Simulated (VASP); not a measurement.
# Mg27HO26 (a cell with a defect) in VASP: relaxation of the atoms with PBE

Aim: the relaxation of the atoms of Mg27HO26 (a cell with a defect) with PBE.

Program: VASP 6.6.1. These are calculated values, not measurements. Logs are shortened: lines on timing, memory, paths and dates and some standing lists are left out, and cuts for length are marked.

**1. The cell of the first run**

The cell holds a defect, 54 atoms: a = 9.025 Å, b = 9.025 Å, c = 9.025 Å, α = 60.00°, β = 60.00°, γ = 60.00°.

**2. Relaxation of the atoms, PBE**

The input, INCAR:

```
SYSTEM = Mg27HO26
  PREC = Accurate
  ENCUT = 520
  EDIFF = 1E-6
  ISMEAR = 0
  SIGMA = 0.01
  LREAL = Auto
  LASPH = .True.
  NELM = 80
  ALGO = Normal
  ISIF = 2
  LWAVE = .False.
  LCHARG = .False.
  GGA = PE
  IBRION = 2
  NSW = 100
  EDIFFG = -0.03
  NELECT = 212.0
```

The input, KPOINTS:

```
Automatic mesh
0
Gamma
  1 1 1
  0.25 0.25 0.25
```

The input, POSCAR:

```
Mg27HO26
1.0
    0.0000000000      6.3815718500      6.3815718500
    6.3815718500      0.0000000000      6.3815718500
    6.3815718500      6.3815718500      0.0000000000
Mg O H
27 26 1
Direct
    0.0000000000      0.0000000000      0.0000000000
    0.0000000000      0.0000000000      0.3333333300
    0.0000000000      0.0000000000      0.6666666700
    0.0000000000      0.3333333300      0.0000000000
    0.0000000000      0.3333333300      0.3333333300
    0.0000000000      0.3333333300      0.6666666700
    0.0000000000      0.6666666700      0.0000000000
    0.0000000000      0.6666666700      0.3333333300
    0.0000000000      0.6666666700      0.6666666700
    0.3333333300      0.0000000000      0.0000000000
    0.3333333300      0.0000000000      0.3333333300
    0.3333333300      0.0000000000      0.6666666700
    0.3333333300      0.3333333300      0.0000000000
    0.3333333300      0.3333333300      0.3333333300
    0.3333333300      0.3333333300      0.6666666700
    0.3333333300      0.6666666700      0.0000000000
    0.3333333300      0.6666666700      0.3333333300
    0.3333333300      0.6666666700      0.6666666700
    0.6666666700      0.0000000000      0.0000000000
    0.6666666700      0.0000000000      0.3333333300
    0.6666666700      0.0000000000      0.6666666700
    0.6666666700      0.3333333300      0.0000000000
    0.6666666700      0.3333333300      0.3333333300
    0.6666666700      0.3333333300      0.6666666700
    0.6666666700      0.6666666700      0.0000000000
    0.6666666700      0.6666666700      0.3333333300
    0.6666666700      0.6666666700      0.6666666700
    0.1666666700      0.1666666700      0.1666666700
    0.1666666700      0.1666666700      0.5000000000
    0.1666666700      0.1666666700      0.8333333300
    0.1666666700      0.5000000000      0.1666666700
    0.1666666700      0.5000000000      0.5000000000
    0.1666666700      0.5000000000      0.8333333300
    0.1666666700      0.8333333300      0.1666666700
    0.1666666700      0.8333333300      0.5000000000
    0.1666666700      0.8333333300      0.8333333300
    0.5000000000      0.1666666700      0.1666666700
    0.5000000000      0.1666666700      0.5000000000
    0.5000000000      0.1666666700      0.8333333300
    0.5000000000      0.5000000000      0.1666666700
    0.5000000000      0.5000000000      0.8333333300
    0.5000000000      0.8333333300      0.1666666700
    0.5000000000      0.8333333300      0.5000000000
    0.5000000000      0.8333333300      0.8333333300
    0.8333333300      0.1666666700      0.1666666700
    0.8333333300      0.1666666700      0.5000000000
    0.8333333300      0.1666666700      0.8333333300
    0.8333333300      0.5000000000      0.1666666700
    0.8333333300      0.5000000000      0.5000000000
    0.8333333300      0.5000000000      0.8333333300
    0.8333333300      0.8333333300      0.1666666700
    0.8333333300      0.8333333300      0.5000000000
    0.8333333300      0.8333333300      0.8333333300
    0.5000000000      0.5000000000      0.5000000000
```

Potentials or basis: VASP PAW PBE potentials, release 64 (Mg, O, H).

The run is started by

```bash
> cat potpaw_PBE.64/Mg/POTCAR potpaw_PBE.64/O/POTCAR potpaw_PBE.64/H/POTCAR > POTCAR
> mpirun -np 1 vasp_std > vasp.out
```

OUTCAR:

```text
SYSTEM = Mg27HO26
   PREC = Accurate
   ENCUT = 520
   EDIFF = 1E-6
   ISMEAR = 0
   LREAL = Auto
   LASPH = .True.
   NELM = 80
   ISIF = 2
   GGA = PE
   IBRION = 2
   NSW = 100
   EDIFFG = -0.03
   NELECT = 212.0

 ion  position               nearest neighbor table
   1  0.000  0.000  0.000-  30 2.13  34 2.13  36 2.13  45 2.13  47 2.13  51 2.13  10 3.01  12 3.01
                            16 3.01  19 3.01  20 3.01  22 3.01   2 3.01   3 3.01   4 3.01   6 3.01
   2  0.000  0.000  0.333-  34 2.13  45 2.13  35 2.13  46 2.13  52 2.13  28 2.13  17 3.01  20 3.01
                            23 3.01   1 3.01   4 3.01   5 3.01   8 3.01  10 3.01  11 3.01  21 3.01
   3  0.000  0.000  0.667-  36 2.13  47 2.13  29 2.13  46 2.13  35 2.13  53 2.13  19 3.01  21 3.01
                            24 3.01   1 3.01   6 3.01   7 3.01   9 3.01  12 3.01  18 3.01  11 3.01
   4  0.000  0.333  0.000-  30 2.13  45 2.13  33 2.13  48 2.13  50 2.13  28 2.13  15 3.01  22 3.01
                            23 3.01   1 3.01   2 3.01   5 3.01   6 3.01  10 3.01  13 3.01  25 3.01
   5  0.000  0.333  0.333-  28 2.13  46 2.13  48 2.13  49 2.13  31 2.13  29 2.13   2 3.01   4 3.01
                            11 3.01  13 3.01  14 3.01  23 3.01  26 3.01   7 3.01  24 3.01   3 3.01
   6  0.000  0.333  0.667-  29 2.13  30 2.13  47 2.13  50 2.13  49 2.13  32 2.13  24 3.01   1 3.01
                             3 3.01   4 3.01  12 3.01  15 3.01  22 3.01  27 3.01  14 3.01   5 3.01
   7  0.000  0.667  0.000-  36 2.13  51 2.13  31 2.13  48 2.13  33 2.13  53 2.13  19 3.01  25 3.01
                            26 3.01   1 3.01   3 3.01   8 3.01   9 3.01  16 3.01  18 3.01  13 3.01
   8  0.000  0.667  0.333-  31 2.13  34 2.13  51 2.13  52 2.13  32 2.13  49 2.13  26 3.01   1 3.01
                             2 3.01   7 3.01  16 3.01  17 3.01  20 3.01  14 3.01  27 3.01   6 3.01
   9  0.000  0.667  0.667-  53 2.13  35 2.13  33 2.13  32 2.13  52 2.13  50 2.13   3 3.01   7 3.01
[... 62 lines left out ...]
  53  0.833  0.833  0.833-   9 2.13  21 2.13  25 2.13  19 2.13   7 2.13   3 2.13
  54  0.500  0.500  0.500-  15 2.13  17 2.13  18 2.13  23 2.13  24 2.13  26 2.13

  LATTYP: Found a face centered cubic cell.
 ALAT       =    12.7631437000

  Lattice vectors:

 A1 = (   0.0000000000,   6.3815718500,   6.3815718500)
 A2 = (   6.3815718500,   0.0000000000,   6.3815718500)
 A3 = (   6.3815718500,   6.3815718500,   0.0000000000)

Analysis of symmetry for initial positions (statically):
=====================================================================
 Subroutine PRICEL returns:
 Original cell was already a primitive cell.

 Routine SETGRP: Setting up the symmetry group for a
 face centered cubic supercell.

 Subroutine GETGRP returns: Found 48 space group operations
 (whereof 48 operations were pure point group operations)
 out of a pool of 48 trial point group operations.

The static configuration has the point symmetry O_h .

Analysis of symmetry for dynamics (positions and initial velocities):
=====================================================================
 Subroutine PRICEL returns:
 Original cell was already a primitive cell.

 Routine SETGRP: Setting up the symmetry group for a
 face centered cubic supercell.

 Subroutine GETGRP returns: Found 48 space group operations
 (whereof 48 operations were pure point group operations)
 out of a pool of 48 trial point group operations.

The dynamic configuration has the point symmetry O_h .

 Subroutine INISYM returns: Found 48 space group operations
 (whereof 48 operations are pure point group operations),
 and found     1 'primitive' translations

----------------------------------------------------------------------------------------

                                     Primitive cell

  volume of cell :     519.7721

  direct lattice vectors                    reciprocal lattice vectors
     0.000000000  6.381571850  6.381571850    -0.078350603  0.078350603  0.078350603
     6.381571850  0.000000000  6.381571850     0.078350603 -0.078350603  0.078350603
     6.381571850  6.381571850  0.000000000     0.078350603  0.078350603 -0.078350603

  length of vectors
     9.024905460  9.024905460  9.024905460     0.135707225  0.135707225  0.135707225

  position of ions in fractional coordinates (direct lattice)
     0.000000000  0.000000000  0.000000000
     0.000000000  0.000000000  0.333333330
     0.000000000  0.000000000  0.666666670
     0.000000000  0.333333330  0.000000000
     0.000000000  0.333333330  0.333333330
     0.000000000  0.333333330  0.666666670
[... 46 lines left out ...]
     0.833333330  0.833333330  0.833333330
     0.500000000  0.500000000  0.500000000

  ion indices of the primitive-cell ions
   primitive index   ion index
                 1           1
                 2           2
                 3           3
                 4           4
                 5           5
                 6           6
[... 46 lines left out ...]
                53          53
                54          54

----------------------------------------------------------------------------------------

 KPOINTS: Automatic mesh

Automatic generation of k-mesh.
 Grid dimensions read from file:
 generate k-points for:    1    1    1

 Generating k-lattice:

  Cartesian coordinates                     Fractional coordinates (reciprocal lattice)
    -0.078350603  0.078350603  0.078350603     1.000000000  0.000000000  0.000000000
     0.078350603 -0.078350603  0.078350603     0.000000000  1.000000000  0.000000000
     0.078350603  0.078350603 -0.078350603     0.000000000  0.000000000  1.000000000

  Length of vectors
     0.135707225  0.135707225  0.135707225

  Shift w.r.t. Gamma in fractional coordinates (k-lattice)
     0.250000000  0.250000000  0.250000000

 Subroutine IBZKPT returns following result:
 ===========================================

 Found      1 irreducible k-points:

 Following reciprocal coordinates:
            Coordinates               Weight
  0.250000  0.250000  0.250000      8.000000
   k-points           NKPTS =      1   k-points in BZ     NKDIM =      1   number of bands    NBANDS=    134
   number of dos      NEDOS =    301   number of ions     NIONS =     54
   total plane-waves  NPLWV = 343000
   dimension x,y,z NGX =    70 NGY =   70 NGZ =   70
   dimension x,y,z NGXF=   140 NGYF=  140 NGZF=  140
   ions per type =              27  26   1
   NGX,Y,Z   is equivalent  to a cutoff of  12.89, 12.89, 12.89 a.u.
   NGXF,Y,Z  is equivalent  to a cutoff of  25.79, 25.79, 25.79 a.u.
 SYSTEM =  Mg27HO26
   PREC   = accura    normal or accurate (medium, high low for compatibility)
   ISTART =      0    job   : 0-new  1-cont  2-samecut
   ICHARG =      2    charge: 1-file 2-atom 10-const
   ISPIN  =      1    spin polarized calculation?
   LNONCOLLINEAR =      F non collinear calculations
   LSORBIT =      F    spin-orbit coupling
   LASPH  =      T    aspherical Exc in radial PAW
   ENCUT  =  520.0 eV  38.22 Ry    6.18 a.u.  16.78 16.78 16.78*2*pi/ulx,y,z
   NELM   =     80;   NELMIN=  2; NELMDL= -5     # of ELM steps
   EDIFF  = 0.1E-05   stopping-criterion for ELM
   LREAL  =      T    real-space projection
   EDIFFG = -.3E-01   stopping-criterion for IOM
   NSW    =    100    number of steps for IOM
   IBRION =      2    ionic relax: 0-MD 1-quasi-New 2-CG
   NFREE  =      1    steps in history (QN), initial steepest desc. (CG)
   ISIF   =      2    stress and relaxation
   ISYM   =      2    0-nonsym 1-usesym 2-fastsym
   POTIM  = 0.5000    time-step for ionic-motion
   TEBEG  =    0.0;   TEEND  =   0.0 temperature during run
   PSTRESS=    0.0 pullay stress
   NELECT =     212.0000    total number of electrons
   NUPDOWN=      -1.0000    fix difference up-down
   EMIN   =  10.00;   EMAX   =-10.00  energy-range for DOS
   EFERMI =   0.00;   METHOD = LEGACY
   ISMEAR =     0;   SIGMA  =   0.01  broadening in eV -4-tet -1-fermi 0-gaus
   EFERMI_NEDOS =   21; number of points for ismear=-14 and -15
   IALGO  =     38    algorithm
   IMIX   =      4    mixing-type and parameters
     AMIX     =   0.40;   BMIX     =  1.00
     AMIX_MAG =   1.60;   BMIX_MAG =  1.00
  volume/ion in A,a.u.               =       9.63        64.96
  Fermi-wavevector in a.u.,A,eV,Ry     =   1.214085  2.294288 20.055023  1.474003
  Thomas-Fermi vector in A             =   2.349516
   LORBIT       =      0    0 simple, 1 ext, 2 COOP (PROOUT), +10 PAW based schemes
   GGA     = PE    functional components
   LHFCALC =     F    Hartree Fock is set to
   AEXX    =    0.0000 exact exchange contribution
   IVDW    =     0    specifies the selected vdW correction
   LEPSILON=     F    determine dielectric tensor
   LRPA    =     F    only Hartree local field effects (RPA)
 conjugate gradient relaxation of ions
 non-spin polarized calculation
 Gauss-broadening in eV      SIGMA  =   0.01
  energy-cutoff  :      520.00
  volume of cell :      519.77
 maximum number of plane-waves:     13962
 NGX is ok and might be reduce to    70
   NGX = 33   NGY = 33   NGZ = 33

--------------------------------------- Ionic step        1  -------------------------------------------

 number of electron     212.0000005 magnetization

 Free energy of the ion-electron system (eV)
  ---------------------------------------------------
  ext. energy  EPLUGINS =         0.00000000
  ---------------------------------------------------
  free energy    TOTEN  =      -303.41689190 eV

  energy without entropy =     -303.41689190  energy(sigma->0) =     -303.41689190

------------------------ aborting loop because EDIFF is reached ----------------------------------------

  FORCE on cell =-STRESS in cart. coord.  units (eV):
  Direction    XX          YY          ZZ          XY          YZ          ZX
  --------------------------------------------------------------------------------------
  -------------------------------------------------------------------------------------
  Total       20.9223825     20.9223825     20.9223825      0.0000000      0.0000000      0.0000000
  in kB       64.4924290     64.4924290     64.4924290      0.0000000      0.0000000      0.0000000
  external PRESSURE =      64.4924290 kB  Pullay stress =       0.0000000 kB
[... 427 lines left out ...]
--------------------------------------- Ionic step        6  -------------------------------------------

 number of electron     211.9999958 magnetization

 Free energy of the ion-electron system (eV)
  ---------------------------------------------------
  ext. energy  EPLUGINS =         0.00000000
  ---------------------------------------------------
  free energy    TOTEN  =      -303.85058232 eV

  energy without entropy =     -303.85058232  energy(sigma->0) =     -303.85058232

 E-fermi :   7.9200     XC(G=0): -10.9310

 val. band max:        7.8530123140   @ k =   0.2500   0.2500   0.2500
 cond. band min:       9.0491958303   @ k =   0.2500   0.2500   0.2500
 fundamental gap:      1.1961835163
 Fermi energy:         7.9200017768

 k-point     1 :       0.2500    0.2500    0.2500
  band No.  band energies     occupation
      1     -14.0941      2.00000
      2     -13.6210      2.00000
      3     -13.4044      2.00000
      4     -13.4044      2.00000
      5     -13.3399      2.00000
      6     -13.2782      2.00000
[... 110 lines left out ...]
    117      11.3882      0.00000
    118      11.6431      0.00000
 [bands above 118 left out]

------------------------ aborting loop because EDIFF is reached ----------------------------------------

  FORCE on cell =-STRESS in cart. coord.  units (eV):
  Direction    XX          YY          ZZ          XY          YZ          ZX
  --------------------------------------------------------------------------------------
  -------------------------------------------------------------------------------------
  Total       23.5769982     23.5769982     23.5769982      0.0000000     -0.0000000     -0.0000000
  in kB       72.6751784     72.6751784     72.6751784      0.0000000     -0.0000000     -0.0000000
  external PRESSURE =      72.6751784 kB  Pullay stress =       0.0000000 kB
[... 69 lines left out ...]
  FREE ENERGIE OF THE ION-ELECTRON SYSTEM (eV)
  ---------------------------------------------------
  free  energy   TOTEN  =      -303.8505823178 eV

  energy  without entropy=     -303.8505823178  energy(sigma->0) =     -303.85058232

 reached required accuracy - stopping structural energy minimisation
```

Run time: 36 min. Hardware: 1 thread of AMD EPYC, shared host; peak memory 0.78 GiB.

What came out:

* Free energy: -303.8506 eV
* Energy gained by relaxing: 8.0 meV/atom
* Ionic steps: 6
* Largest force after relaxing: 0.007 eV/Å

Forces on the atoms (eV/Å):
```
Mg   0.000  0.000  0.000
Mg  -0.005 -0.005  0.000
Mg   0.005  0.005  0.000
Mg  -0.005  0.000 -0.005
Mg   0.003 -0.003 -0.003
Mg   0.000  0.005 -0.005
Mg   0.005  0.000  0.005
Mg   0.000 -0.005  0.005
Mg  -0.003  0.003  0.003
Mg   0.000 -0.005 -0.005
Mg  -0.003  0.003 -0.003
Mg   0.005  0.000 -0.005
Mg  -0.003 -0.003  0.003
Mg   0.003  0.003  0.003
Mg   0.000  0.000 -0.002
Mg   0.005 -0.005  0.000
Mg   0.000 -0.002  0.000
Mg   0.002  0.000  0.000
Mg   0.000  0.005  0.005
Mg  -0.005  0.000  0.005
Mg   0.003 -0.003  0.003
Mg  -0.005  0.005  0.000
Mg  -0.002  0.000  0.000
Mg   0.000  0.002  0.000
Mg   0.003  0.003 -0.003
Mg   0.000  0.000  0.002
Mg  -0.003 -0.003 -0.003
O    0.000  0.000  0.000
O    0.000  0.000  0.000
O    0.000  0.000 -0.005
O    0.000  0.000  0.000
O    0.000  0.000  0.000
O    0.000  0.000  0.000
O    0.000 -0.005  0.000
O    0.000  0.000  0.000
O    0.005  0.000  0.000
O    0.000  0.000  0.000
O    0.000  0.000  0.000
O    0.000  0.000  0.000
O    0.000  0.000  0.000
O    0.000  0.000  0.000
O    0.000  0.000  0.000
O    0.000  0.000  0.000
O    0.000  0.000  0.000
O   -0.005  0.000  0.000
O    0.000  0.000  0.000
O    0.000  0.005  0.000
O    0.000  0.000  0.000
O    0.000  0.000  0.000
O    0.000  0.000  0.000
O    0.000  0.000  0.005
O    0.000  0.000  0.000
O    0.000  0.000  0.000
H    0.000  0.000  0.000
```

Step by step:
```csv
step,energy change (eV),largest force (eV/Å),pressure (GPa)
1,0.0000,1.1852,6.45
2,-0.3642,0.4208,7.04
3,-0.3981,0.2864,7.25
4,-0.4322,0.0630,7.27
5,-0.4330,0.0346,7.27
6,-0.4337,0.0070,7.27
```

Final structure:
```
Mg O H
1.0
     0.00000    6.38157    6.38157
     6.38157    0.00000    6.38157
     6.38157    6.38157    0.00000
Mg O H
27 26 1
Direct
  0.00000 0.00000 0.00000
  0.00000 0.00000 0.33297
  0.00000 0.00000 0.66703
  0.00000 0.33297 0.00000
  0.00055 0.33315 0.33315
  0.00000 0.33297 0.66703
  0.00000 0.66703 0.00000
  0.00000 0.66703 0.33297
  0.99945 0.66685 0.66685
  0.33297 0.00000 0.00000
  0.33315 0.00055 0.33315
  0.33297 0.00000 0.66703
  0.33315 0.33315 0.00055
  0.33315 0.33315 0.33315
  0.32620 0.32620 0.67380
  0.33297 0.66703 0.00000
  0.32620 0.67380 0.32620
  0.32620 0.67380 0.67380
  0.66703 0.00000 0.00000
  0.66703 0.00000 0.33297
  0.66685 0.99945 0.66685
  0.66703 0.33297 0.00000
  0.67380 0.32620 0.32620
  0.67380 0.32620 0.67380
  0.66685 0.66685 0.99945
  0.67380 0.67380 0.32620
  0.66685 0.66685 0.66685
  0.16653 0.16653 0.16653
  0.16653 0.16653 0.50041
  0.16585 0.16585 0.83415
  0.16653 0.50041 0.16653
  0.17026 0.50000 0.50000
  0.17026 0.50000 0.82974
  0.16585 0.83415 0.16585
  0.17026 0.82974 0.50000
  0.16585 0.83415 0.83415
  0.50041 0.16653 0.16653
  0.50000 0.17026 0.50000
  0.50000 0.17026 0.82974
  0.50000 0.50000 0.17026
  0.50000 0.50000 0.82974
  0.50000 0.82974 0.17026
  0.50000 0.82974 0.50000
  0.49959 0.83347 0.83347
  0.83415 0.16585 0.16585
  0.82974 0.17026 0.50000
  0.83415 0.16585 0.83415
  0.82974 0.50000 0.17026
  0.82974 0.50000 0.50000
  0.83347 0.49959 0.83347
  0.83415 0.83415 0.16585
  0.83347 0.83347 0.49959
  0.83347 0.83347 0.83347
  0.50000 0.50000 0.50000
```

Caveat: the k points lie up to 0.85 Å⁻¹ apart; the cell carries a net charge on a neutralising background, which shifts energy and pressure; the cell is charged against a uniform background, so pressure and absolute levels hang on convention.
